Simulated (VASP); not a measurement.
# K3Na (Pm-3m) in VASP: notebook

K3Na is run at these levels: PBEsol; tasks: single point.

Program: VASP 6.6.1. These are calculated values, not measurements. Logs are shortened: lines on timing, memory, paths and dates and some standing lists are left out, and cuts for length are marked.

## (1) The cell of the first run

Symmetry: Pm-3m, No. 221, cubic system. The conventional cell has a = 6.453 Å, b = 6.453 Å, c = 6.453 Å, α = 90.00°, β = 90.00°, γ = 90.00°.

## (2) Single point, PBEsol

The input, INCAR:

```
PREC     = Accurate       # precision mode
ENCUT    = 520            # plane-wave cutoff, eV
EDIFF    = 1E-6           # SCF threshold, eV
ISMEAR   = 1              # smearing method
SIGMA    = 0.2            # smearing width, eV
LREAL    = F              # projectors in reciprocal space
LASPH    = T              # aspherical terms in the spheres
NELM     = 100            # most SCF steps
ALGO     = Normal         # electronic algorithm
ISIF     = 2              # what is computed and relaxed
LWAVE    = F              # write WAVECAR
LCHARG   = T              # write CHGCAR
GGA      = PS             # functional
LELF     = T              # ELF
LVHAR    = T            
NBANDS   = 25             # bands
```

The input, KPOINTS:

```
Automatic mesh
0
Gamma
  4 4 4
```

The input, POSCAR:

```
K3Na
1.0
    6.4531394934      0.0000000000      0.0000000000
    0.0000000000      6.4531394934      0.0000000000
    0.0000000000      0.0000000000      6.4531394934
K Na
3 1
Direct
    0.0000000000      0.5000000000      0.5000000000
    0.5000000000      0.0000000000      0.5000000000
    0.5000000000      0.5000000000      0.0000000000
    0.0000000000      0.0000000000      0.0000000000
```

Potentials or basis: VASP PAW PBE potentials, release 64 (K_sv, Na_pv).

The run is started by

```sh
> cat potpaw_PBE.64/K_sv/POTCAR potpaw_PBE.64/Na_pv/POTCAR > POTCAR
> mpirun -np 1 vasp_std > vasp.out
```

OUTCAR:

```text
PREC = Accurate
   ENCUT = 520
   EDIFF = 1E-6
   ISMEAR = 1
   LREAL = F
   LASPH = T
   NELM = 100
   ISIF = 2
   GGA = PS

 ion  position               nearest neighbor table
   1  0.000  0.500  0.500-
   2  0.500  0.000  0.500-
   3  0.500  0.500  0.000-
   4  0.000  0.000  0.000-

  LATTYP: Found a simple cubic cell.
 ALAT       =     6.4531394934

  Lattice vectors:

 A1 = (   6.4531394934,   0.0000000000,   0.0000000000)
 A2 = (   0.0000000000,   6.4531394934,   0.0000000000)
 A3 = (   0.0000000000,   0.0000000000,   6.4531394934)

Analysis of symmetry for initial positions (statically):
=====================================================================
 Subroutine PRICEL returns:
 Original cell was already a primitive cell.

 Routine SETGRP: Setting up the symmetry group for a
 simple cubic supercell.

 Subroutine GETGRP returns: Found 48 space group operations
 (whereof 48 operations were pure point group operations)
 out of a pool of 48 trial point group operations.

The static configuration has the point symmetry O_h .

Analysis of symmetry for dynamics (positions and initial velocities):
=====================================================================
 Subroutine PRICEL returns:
 Original cell was already a primitive cell.

 Routine SETGRP: Setting up the symmetry group for a
 simple cubic supercell.

 Subroutine GETGRP returns: Found 48 space group operations
 (whereof 48 operations were pure point group operations)
 out of a pool of 48 trial point group operations.

The dynamic configuration has the point symmetry O_h .

 Subroutine INISYM returns: Found 48 space group operations
 (whereof 48 operations are pure point group operations),
 and found     1 'primitive' translations

----------------------------------------------------------------------------------------

                                     Primitive cell

  volume of cell :     268.7281

  direct lattice vectors                    reciprocal lattice vectors
     6.453139493  0.000000000  0.000000000     0.154963332  0.000000000  0.000000000
[... 69 lines left out ...]
   ISPIN  =      1    spin polarized calculation?
   LNONCOLLINEAR =      F non collinear calculations
   LSORBIT =      F    spin-orbit coupling
   LASPH  =      T    aspherical Exc in radial PAW
   ENCUT  =  520.0 eV  38.22 Ry    6.18 a.u.  12.00 12.00 12.00*2*pi/ulx,y,z
   NELM   =    100;   NELMIN=  2; NELMDL= -5     # of ELM steps
   EDIFF  = 0.1E-05   stopping-criterion for ELM
   LREAL  =      F    real-space projection
   EDIFFG = 0.1E-04   stopping-criterion for IOM
   NSW    =      0    number of steps for IOM
   IBRION =     -1    ionic relax: 0-MD 1-quasi-New 2-CG
   NFREE  =      0    steps in history (QN), initial steepest desc. (CG)
   ISIF   =      2    stress and relaxation
   ISYM   =      2    0-nonsym 1-usesym 2-fastsym
   POTIM  = 0.5000    time-step for ionic-motion
   TEBEG  =    0.0;   TEEND  =   0.0 temperature during run
   PSTRESS=    0.0 pullay stress
   NELECT =      34.0000    total number of electrons
   NUPDOWN=      -1.0000    fix difference up-down
   EMIN   =  10.00;   EMAX   =-10.00  energy-range for DOS
   EFERMI =   0.00;   METHOD = LEGACY
   ISMEAR =     1;   SIGMA  =   0.20  broadening in eV -4-tet -1-fermi 0-gaus
   EFERMI_NEDOS =   21; number of points for ismear=-14 and -15
   IALGO  =     38    algorithm
   IMIX   =      4    mixing-type and parameters
     AMIX     =   0.40;   BMIX     =  1.00
     AMIX_MAG =   1.60;   BMIX_MAG =  1.00
  volume/ion in A,a.u.               =      67.18       453.37
  Fermi-wavevector in a.u.,A,eV,Ry     =   0.821858  1.553086  9.190061  0.675450
  Thomas-Fermi vector in A             =   1.933091
   LORBIT       =      0    0 simple, 1 ext, 2 COOP (PROOUT), +10 PAW based schemes
   GGA     = PS    functional components
   LHFCALC =     F    Hartree Fock is set to
   AEXX    =    0.0000 exact exchange contribution
   IVDW    =     0    specifies the selected vdW correction
   LEPSILON=     F    determine dielectric tensor
   LRPA    =     F    only Hartree local field effects (RPA)
 non-spin polarized calculation
 Methfessel and Paxton  Order N= 1 SIGMA  =   0.20
  energy-cutoff  :      520.00
  volume of cell :      268.73
 maximum number of plane-waves:      7264
 NGX is ok and might be reduce to    48
   NGX = 23   NGY = 23   NGZ = 23

 number of electron      33.9999983 magnetization

 Free energy of the ion-electron system (eV)
  ---------------------------------------------------
  ext. energy  EPLUGINS =         0.00000000
  ---------------------------------------------------
  free energy    TOTEN  =        -4.65821536 eV

  energy without entropy =       -4.64262861  energy(sigma->0) =       -4.65301977

 E-fermi :  -0.2177     XC(G=0):  -5.7261

 val. band max:       -0.2258406889   @ k =   0.5000   0.5000   0.2500
 cond. band min:      -0.1098149369   @ k =   0.2500   0.2500   0.2500
 fundamental gap:      0.1160257520
 Fermi energy:        -0.2177282687

 k-point     1 :       0.0000    0.0000    0.0000
  band No.  band energies     occupation
      1     -32.1752      2.00000
      2     -32.1694      2.00000
      3     -32.1694      2.00000
      4     -25.3201      2.00000
      5     -25.3201      2.00000
      6     -25.3201      2.00000
[... 269 lines left out ...]
     24       3.9655      0.00000
     25       3.9670      0.00000

------------------------ aborting loop because EDIFF is reached ----------------------------------------

  FORCE on cell =-STRESS in cart. coord.  units (eV):
  Direction    XX          YY          ZZ          XY          YZ          ZX
  --------------------------------------------------------------------------------------
  -------------------------------------------------------------------------------------
  Total       -0.5484428     -0.5484428     -0.5484428      0.0000000      0.0000000      0.0000000
  in kB       -3.2698570     -3.2698570     -3.2698570      0.0000000      0.0000000      0.0000000
  external PRESSURE =      -3.2698570 kB  Pullay stress =       0.0000000 kB

 VOLUME and BASIS-vectors are now :
 -----------------------------------------------------------------------------
  energy-cutoff  :      520.00
  volume of cell :      268.73
      direct lattice vectors                 reciprocal lattice vectors
     6.453139493  0.000000000  0.000000000     0.154963332  0.000000000  0.000000000
     0.000000000  6.453139493  0.000000000     0.000000000  0.154963332  0.000000000
     0.000000000  0.000000000  6.453139493     0.000000000  0.000000000  0.154963332

 POSITION                                       TOTAL-FORCE (eV/Angst)
 -----------------------------------------------------------------------------------
      0.00000      3.22657      3.22657         0.000000      0.000000      0.000000
      3.22657      0.00000      3.22657         0.000000      0.000000      0.000000
      3.22657      3.22657      0.00000         0.000000      0.000000      0.000000
      0.00000      0.00000      0.00000         0.000000      0.000000      0.000000
 -----------------------------------------------------------------------------------
    total drift:                                0.000000     -0.000000     -0.000000

  FREE ENERGIE OF THE ION-ELECTRON SYSTEM (eV)
  ---------------------------------------------------
  free  energy   TOTEN  =        -4.6582153558 eV

  energy  without entropy=       -4.6426286054  energy(sigma->0) =       -4.65301977
```

Wall time 23 s (1 thread of Intel Xeon 6975P-C (Granite Rapids), shared host); peak memory 0.31 GiB.

Results:

```
Free energy            : -4.6582 eV
Pressure               : -0.3 GPa
Band gap on the k mesh : zero (bands 17 and 18 overlap by 0.99 eV)
```

Caveat: the PAW data sets were made with another functional, which shifts forces and pressure a little.

## (3) Single point, PBEsol

This run uses another cell than the first one, of 68.47 Å³/atom.

The input, INCAR:

```
SYSTEM = K3Na
PREC = Accurate
ENCUT = 520
EDIFF = 1E-6
ISMEAR = 1
SIGMA = 0.2
LREAL = .FALSE.
LASPH = .TRUE.
NELM = 80
ALGO = Normal
ISIF = 2
LWAVE = .FALSE.
LCHARG = .FALSE.
GGA = PS
NBANDS = 25
```

The input, KPOINTS:

```
regular mesh
0
G
  4 4 4
  0 0 0
```

The input, POSCAR:

```
K3Na
1.0
    6.4942434009      0.0000000000      0.0000000000
    0.0000000000      6.4942434009      0.0000000000
    0.0000000000      0.0000000000      6.4942434009
K Na
3 1
Direct
    0.0000000000      0.5000000000      0.5000000000
    0.5000000000      0.0000000000      0.5000000000
    0.5000000000      0.5000000000      0.0000000000
    0.0000000000      0.0000000000      0.0000000000
```

Potentials or basis: VASP PAW PBE potentials, release 64 (K_sv, Na_pv).

The run is started by

```sh
> cat potpaw_PBE.64/K_sv/POTCAR potpaw_PBE.64/Na_pv/POTCAR > POTCAR
> mpirun -np 1 vasp_std > vasp.out
```

OUTCAR:

```text
SYSTEM = K3Na
   PREC = Accurate
   ENCUT = 520
   EDIFF = 1E-6
   ISMEAR = 1
   LREAL = .FALSE.
   LASPH = .TRUE.
   NELM = 80
   ISIF = 2
   GGA = PS

 ion  position               nearest neighbor table
   1  0.000  0.500  0.500-
   2  0.500  0.000  0.500-
   3  0.500  0.500  0.000-
   4  0.000  0.000  0.000-

  LATTYP: Found a simple cubic cell.
 ALAT       =     6.4942434009

  Lattice vectors:
[... 456 lines left out ...]

  FORCE on cell =-STRESS in cart. coord.  units (eV):
  Direction    XX          YY          ZZ          XY          YZ          ZX
  --------------------------------------------------------------------------------------
  -------------------------------------------------------------------------------------
  Total       -0.6539260     -0.6539260     -0.6539260      0.0000000      0.0000000     -0.0000000
  in kB       -3.8251942     -3.8251942     -3.8251942      0.0000000      0.0000000     -0.0000000
  external PRESSURE =      -3.8251942 kB  Pullay stress =       0.0000000 kB

 VOLUME and BASIS-vectors are now :
 -----------------------------------------------------------------------------
  energy-cutoff  :      520.00
  volume of cell :      273.90
      direct lattice vectors                 reciprocal lattice vectors
     6.494243401  0.000000000  0.000000000     0.153982525  0.000000000  0.000000000
     0.000000000  6.494243401  0.000000000     0.000000000  0.153982525  0.000000000
     0.000000000  0.000000000  6.494243401     0.000000000  0.000000000  0.153982525

 POSITION                                       TOTAL-FORCE (eV/Angst)
 -----------------------------------------------------------------------------------
      0.00000      3.24712      3.24712         0.000000      0.000000      0.000000
      3.24712      0.00000      3.24712         0.000000      0.000000      0.000000
      3.24712      3.24712      0.00000         0.000000      0.000000      0.000000
      0.00000      0.00000      0.00000         0.000000      0.000000      0.000000
 -----------------------------------------------------------------------------------
    total drift:                                0.000000     -0.000000     -0.000000

  FREE ENERGIE OF THE ION-ELECTRON SYSTEM (eV)
  ---------------------------------------------------
  free  energy   TOTEN  =        -4.6472042753 eV

  energy  without entropy=       -4.6314190587  energy(sigma->0) =       -4.64194254
```

OSZICAR:

```text
N       E                     dE             d eps       ncg     rms          rms(c)
DAV:   1     0.242617364737E+03    0.24262E+03   -0.14648E+04   548   0.108E+03
DAV:   2     0.163572494591E+02   -0.22626E+03   -0.22012E+03   534   0.313E+02
DAV:   3    -0.347980421524E+01   -0.19837E+02   -0.19526E+02   773   0.774E+01
DAV:   4    -0.459893521674E+01   -0.11191E+01   -0.11085E+01   711   0.155E+01
DAV:   5    -0.465637827130E+01   -0.57443E-01   -0.57419E-01   839   0.282E+00    0.339E+00
DAV:   6    -0.464934495830E+01    0.70333E-02   -0.23771E-02   726   0.921E-01    0.220E+00
DAV:   7    -0.464708305809E+01    0.22619E-02   -0.27113E-02   782   0.869E-01    0.189E-01
DAV:   8    -0.464716392668E+01   -0.80869E-04   -0.36160E-03   687   0.437E-01    0.667E-02
DAV:   9    -0.464720089537E+01   -0.36969E-04   -0.15413E-04   792   0.632E-02    0.345E-02
DAV:  10    -0.464720469163E+01   -0.37963E-05   -0.27438E-05   638   0.329E-02    0.660E-03
DAV:  11    -0.464720427534E+01    0.41629E-06   -0.30853E-06   693   0.131E-02
   1 F= -.46472043E+01 E0= -.46419425E+01  d E =-.157852E-01
```

Run time: 20 s. Hardware: 1 thread of Intel Xeon 6975P-C (Granite Rapids), shared host; peak memory 0.3 GiB.

Results:

| Property | Result |
| --- | --- |
| Free energy | -4.6472 eV |
| Pressure | -0.4 GPa |
| Band gap on the k mesh | zero (bands 17 and 18 overlap by 1.00 eV) |

Caveat: the PAW data sets were made with another functional, which shifts forces and pressure a little.

The gap in the log of VASP goes by the Fermi energy; the results here count the filled bands.